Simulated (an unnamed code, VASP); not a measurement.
# BiTeBr: VASP beside the unnamed code, part 2 of 2

Wanted: the spread between two codes on one cell, functional and k mesh. The cell is taken from a series of VASP runs on this material, whose earlier steps may have relaxed, scaled or displaced it; both programs get it as it stands.

VASP 6.6.1 and the unnamed code.

So far: The starting structure; VASP: relaxation of cell and atoms, PBE.

## 3. The unnamed code: relaxation of cell and atoms, PBE

Level of this step: the unnamed code beside VASP: Kohn-Sham DFT, plane waves, PBE (unnamed code).

The unnamed code runs on its default PAW (the set named soft_2) files.

The same cell, functional, mesh and smearing now go to the unnamed code, which takes its cutoff from its data sets.

Contents of input.yaml:

```yaml
crystal:
  lattice:
    - [4.3493682025, 0.0, 0.0]
    - [-2.1746841013, 3.7666633538, 0.0]
    - [0.0, 0.0, 7.1079991901]
  atoms:
    - { symbol: Bi, position: [0.0, 0.0, 0.0052499384] }
    - { symbol: Te, position: [0.3333333333, 0.6666666667, 0.2501971008] }
    - { symbol: Br, position: [0.6666666667, 0.3333333333, 0.7445529608] }
hamiltonian:
  xc: pbe
  pseudopotentials: { kind: paw }
kpoints:
  mp_grid: { grid: [6, 6, 4] }
scf:
  occupations: { method: gaussian, width: 0.03 }
relax:
  f_tol: 0.01
  max_steps: 60
  cell: { stress_tol: 0.05 }
output:
  forces: true
  stress: true
```

Run with:

```bash
$ dft run input.yaml --threads 4 --pin off --max-ram 9216MiB --backend cpu --events-out ev --progress --plain --runs-dir out
```

Numbers of over 12 decimals in the logs are rounded to 6 here.

The program printed:

```text
Engine: dft, aarch64-unknown-linux-gnu
Pseudopotentials: kind: paw
Pseudopotential: Bi, paw, valence charge 15, recommended cutoff 420 eV (normal), Bi.paw
Pseudopotential: Te, paw, valence charge 16, recommended cutoff 420 eV (normal), Te.paw
Pseudopotential: Br, paw, valence charge 7, recommended cutoff 420 eV (normal), Br.paw
Functional definition: PBE
  parameter kappa = 0.804
  parameter beta = 0.066725
  exchange = pbe_x(kappa = kappa, mu = beta*pi^2/3)
  correlation = pbe_c(beta = beta)
Crystal: 3 atoms, lattice volume = 116.448 Å³
Basis set: ecut = 420 eV, 2297 PW (Γ), exchange–correlation on 60×60×96 points (8 copies of the dense FFT grid, shifted against one another)
Bands: 23, of which v1, the nominal top of the filled ones, is band 19 counted from 1 (18 counted from 0)
Symmetry: 6 space group operations
Space group: P3m1 (ITA 156), of the structure as read, at distance tolerance 4.9e-5 Å
k-points: 24 of 144 (time reversal used)
Non-local potential: Bi, projectors of the file, l = 0: 2, l = 1: 2, l = 2: 2, l = 3: 2
Non-local potential: Te, projectors of the file, l = 0: 2, l = 1: 2, l = 2: 2, l = 3: 2
Non-local potential: Br, projectors of the file, l = 0: 2, l = 1: 2, l = 2: 2
PAW form: soft (Blöchl's): semilocal exchange-correlation on the pseudo side does not see the compensation charge
PAW one-centre angular grid: Bi, 590 points (default); XC on 64 Gauss nodes
PAW one-centre angular grid: Te, 590 points (default); XC on 64 Gauss nodes
PAW one-centre angular grid: Br, 110 points (default); XC on 64 Gauss nodes
Initial density: superposition of atomic densities (neutral atoms: chi_scale 0, normalization atom), corrected by the library's trained network
Initial wavefunctions: pseudopotential atomic-orbital guess
Functional: x = pbe(κ = 0.804, μ = 0.219515), c = pbe(β = 0.066725)
SCF iter   1: F=—  HF=-22161.213543 eV  |F-HF|=—  |Δ(HF+E_count)|=         —  Δρ=1.67e-3  dr2=7.65e-3  ethr=1.77e-3  ⟨swp⟩=7.5  Hψ=2869  notcnv=0
preconditioner: auto → Resta (q_TF=auto, 2.264 Å⁻¹)  ε∞=3.8  [insulator: Δε(μ)=1.406 eV  Ē_g=8.712 eV  σ=0.030 eV  W_gap=1.00  n_scr=22 (ndim 8)  ℏωp=14.6 eV  f_vac=0.117  D(μ)=0.00/eV (n_scr^D=0)  ε∞_Penn≈3.8]
SCF iter   2: F=—  HF=-22161.210736 eV  |F-HF|=—  |Δ(HF+E_count)|=   2.81e-3  Δρ=6.28e-4  dr2=3.62e-4  ethr=2.01e-5  ⟨swp⟩=2.1  Hψ=1187  notcnv=0
SCF iter   3: F=—  HF=-22161.210982 eV  |F-HF|=—  |Δ(HF+E_count)|=   2.46e-4  Δρ=3.13e-4  dr2=8.40e-5  ethr=9.52e-7  ⟨swp⟩=2.0  Hψ=738  notcnv=0
SCF iter   4: F=—  HF=-22161.211119 eV  |F-HF|=—  |Δ(HF+E_count)|=   1.37e-4  Δρ=6.11e-5  dr2=8.09e-6  ethr=2.21e-7  ⟨swp⟩=2.0  Hψ=774  notcnv=0
SCF iter   5: F=—  HF=-22161.211129 eV  |F-HF|=—  |Δ(HF+E_count)|=   1.08e-5  Δρ=2.26e-5  dr2=1.18e-6  ethr=2.13e-8  ⟨swp⟩=2.7  Hψ=931  notcnv=0
SCF iter   6: F=—  HF=-22161.211131 eV  |F-HF|=—  |Δ(HF+E_count)|=   1.68e-6  Δρ=7.82e-6  dr2=1.40e-7  ethr=3.09e-9  ⟨swp⟩=2.0  Hψ=734  notcnv=0
SCF iter   7: F=-22161.211131 eV  HF=-22161.211131 eV  |F-HF|=1.41e-8  |Δ(HF+E_count)|=   2.51e-7  Δρ=2.35e-6  dr2=9.05e-9  ethr=2.63e-10  ⟨swp⟩=5.0  Hψ=2096  notcnv=0
SCF 1 converged in 7 iterations: F = -22161.211131 eV  dr2 = 9.05e-9
  greatest PAW one-centre occupation: 0.998 electrons in one spin orbital (limit 2), on the Te atom at site 1 (counted from 0), in its partial waves of l = 2
relax step   1: F+E_penalty+E_count = -22161.21113127 eV  Δ(F+E_penalty+E_count) = +0.000e0 eV  max|allowed force component| = 1.843e-2 eV/Å  Δτ_max = 0.0000 Å  P = +0.000 GPa  Ω = 116.448 Å³  (7 SCF iters, dr2 threshold 1.00e-7 eV, accepted)
[...]
relax step   2: F+E_penalty+E_count = -22161.21112722 eV  Δ(F+E_penalty+E_count) = +4.050e-6 eV  max|allowed force component| = 2.428e-2 eV/Å  Δτ_max = 0.0079 Å  P = +0.050 GPa  Ω = 116.742 Å³  energy of the carried Pulay correction = -3.669e-5 eV  (6 SCF iters, dr2 threshold 2.12e-8 eV, accepted)
[...]
relax step   3: F+E_penalty+E_count = -22161.21118924 eV  Δ(F+E_penalty+E_count) = -6.201e-5 eV  max|allowed force component| = 6.669e-3 eV/Å  Δτ_max = 0.0011 Å  P = +0.019 GPa  Ω = 116.786 Å³  energy of the carried Pulay correction = -4.220e-5 eV  (4 SCF iters, dr2 threshold 3.68e-8 eV, accepted)
[...]
relax step   4: F+E_penalty+E_count = -22161.21121821 eV  Δ(F+E_penalty+E_count) = -2.898e-5 eV  max|allowed force component| = 5.090e-3 eV/Å  Δτ_max = 0.0033 Å  P = -0.003 GPa  Ω = 117.027 Å³  energy of the carried Pulay correction = -7.225e-5 eV  (5 SCF iters, dr2 threshold 6.29e-9 eV, accepted)
[...]
relax step   5: F+E_penalty+E_count = -22161.21121659 eV  Δ(F+E_penalty+E_count) = +1.622e-6 eV  max|allowed force component| = 8.444e-3 eV/Å  Δτ_max = 0.0071 Å  P = -0.012 GPa  Ω = 117.467 Å³  energy of the carried Pulay correction = -1.268e-4 eV  (8 SCF iters, accepted)
[...]
relax step   6: F+E_penalty+E_count = -22161.21119952 eV  Δ(F+E_penalty+E_count) = +1.707e-5 eV  max|allowed force component| = 3.391e-3 eV/Å  Δτ_max = 0.0045 Å  P = -0.005 GPa  Ω = 117.720 Å³  energy of the carried Pulay correction = -1.580e-4 eV  (7 SCF iters, accepted)
[...]
relax step   7: F+E_penalty+E_count = -22161.21135503 eV  Δ(F+E_penalty+E_count) = -1.555e-4 eV  max|allowed force component| = 3.412e-3 eV/Å  Δτ_max = 0.0000 Å  P = -0.006 GPa  Ω = 117.720 Å³  stress off target by 8.70e-3 GPa  SCF on the basis re-selected at this cell (its energy is not comparable with the rows above)  (5 SCF iters)
basis re-selected at this cell: Δ(F+E_penalty+E_count) = -1.555e-4 eV, ΔP = -0.001 GPa vs the last step (what re-selecting the basis moved, of the pressure what is left beyond the Pulay correction that the steps carried, after the strain that the cell walked since its last selection, with what the two solves' SCF thresholds leave and, on support functions, any second-order correction that the steps lacked; it is no measure of the basis error at this ecutwfc). The dense FFT grid was sized anew with the basis: this SCF ran on 30×30×50 points, the steps before it on 30×30×48, so part of this shift can come from that change (see relax.cell in the input reference). [rest of the remark cut]
SCF converged after 5 iterations
Free energy (F): -22161.211355 eV
Harris-Foulkes:  -22161.211355 eV  (|F-HF|=2.18e-10)
Internal energy: -22161.211355 eV  (E = F + TS)
E sigma→0 (E₀):  -22161.211355 eV
Fermi energy:    5.321516 eV
--- Per-component energies (eV) ---
  E_band       = -492.549337
  E_kinetic    = 612.966519
  E_local      = -4084.671478  (includes V_loc(G=0)·N_el)
  E_nonlocal   = 321.536034
  E_hartree    = 1842.852464
  E_xc         = -539.413646
  E_vxc        = -350.746360  (∫ρ·V_xc dr)
  E_paw        = -17571.636402  (= ΣΔE_a)
  E_vpaw       = -677.338601  (= ΣTr[D̂ρ^β])
  E_aug_tail   = -0.000622  (compensation charges beyond the density's cutoff)
  E_ewald      = -2742.844222
  E_smearing   = -0.000000  (= −TS)
  E_closure    = 0.000000  (closes the sum)
  Σ components = -22161.211355   (vs F -22161.211355, Δ=0.00e0)
--- Forces (eV/Å), atoms counted from 1 ---
  atom   1  Bi    -0.00000000     0.00000000     0.00285018
  atom   2  Te    -0.00000000     0.00000000    -0.00341221
  atom   3  Br     0.00000000    -0.00000000     0.00056154
  max |Σ_I F_I| component: 4.84e-7 eV/Å
--- Stress (GPa, compression-positive) ---
       -0.004766       0.000000       0.000000
        0.000000      -0.004766      -0.000000
        0.000000      -0.000000      -0.008702
  P = ⅓ Tr σ = -0.0061 GPa (-0.061 kbar)
--- Relaxed structure (6 steps of the walk, 6 accepted, 1 SCFs on fresh bases) ---
  F+E_penalty+E_count = -22161.21135503 eV   max|allowed force component| = 3.412e-3 eV/Å   (the final SCF, on the basis selected at the relaxed cell)
  cell:  # Å, volume = 117.7197 Å³
    - [4.348796, 2.8863757952838497e-11, 0]
    - [-2.174398, 3.766168, 0]
    - [0, 0, 7.187543]
  atoms:
    - { symbol: Bi, position: [0, 0, 0.00523176] }
    - { symbol: Te, position: [0.333333, 0.666667, 0.247332] }
    - { symbol: Br, position: [0.666667, 0.333333, 0.747436] }
```

Elapsed: 11 s, on 4 threads of Arm Neoverse V1, shared host; peak memory 0.42 GiB.

## 4. Side by side

Known differences besides the potentials themselves: both relaxations stop at a tolerance, which leaves soft axes loose, and VASP keeps its plane-wave basis; the data sets hold 38 valence electrons in the unnamed code (default PAW (the set named soft_2) files) and 28 in VASP; the cutoff is 420 eV in the unnamed code and 450 eV in VASP; VASP leaves aspherical gradient terms in its spheres out (LASPH is not set), the unnamed code keeps them; the unnamed code adds a Pulay correction to the stress that steers its cell, VASP none. Total energies have different zeros and are not compared.

The two programs side by side:

| quantity | unnamed code | VASP | difference |
| --- | --- | --- | --- |
| volume (Å³) | 117.72 | 117.09 | +0.53 % |
| edge a after relaxation, in the typed setting (Å) | 4.349 | 4.347 | +0.03 % |
| edge c after relaxation, in the typed setting (Å) | 7.188 | 7.154 | +0.47 % |

The walks stopped with -0.01 GPa left in the unnamed code and 0.01 GPa in VASP; each walk ends within a tolerance, so the volume difference is uncertain by about these residues over the bulk modulus, most in soft cells.

## 5. What came out

```yaml
difference_in_volume_relaxation_of_cell_and_atoms_pbe: 0.53 %
```

**Reading.** The difference in volume is 0.53 % (relaxation of cell and atoms, PBE), within the 1.2 % picked in this series as the mark of a large difference, as far as the stopping tolerances let one tell. Such differences can come from data sets, numerical settings and the points named under the comparisons, not from the functional's error against experiment.

[Lines on the potential files, build, host, timing and source positions are cut from VASP's logs without a mark.]

[Logs are printed without paths, hosts, clocks, repeated set-up lines and the standing remarks that a program may print on its own settings, such as how far it seeks lower states.]

[Hosts, paths, dates, database ids (printed as entryN), source tags and the programs' standing remarks are cut or masked in the printed files.]
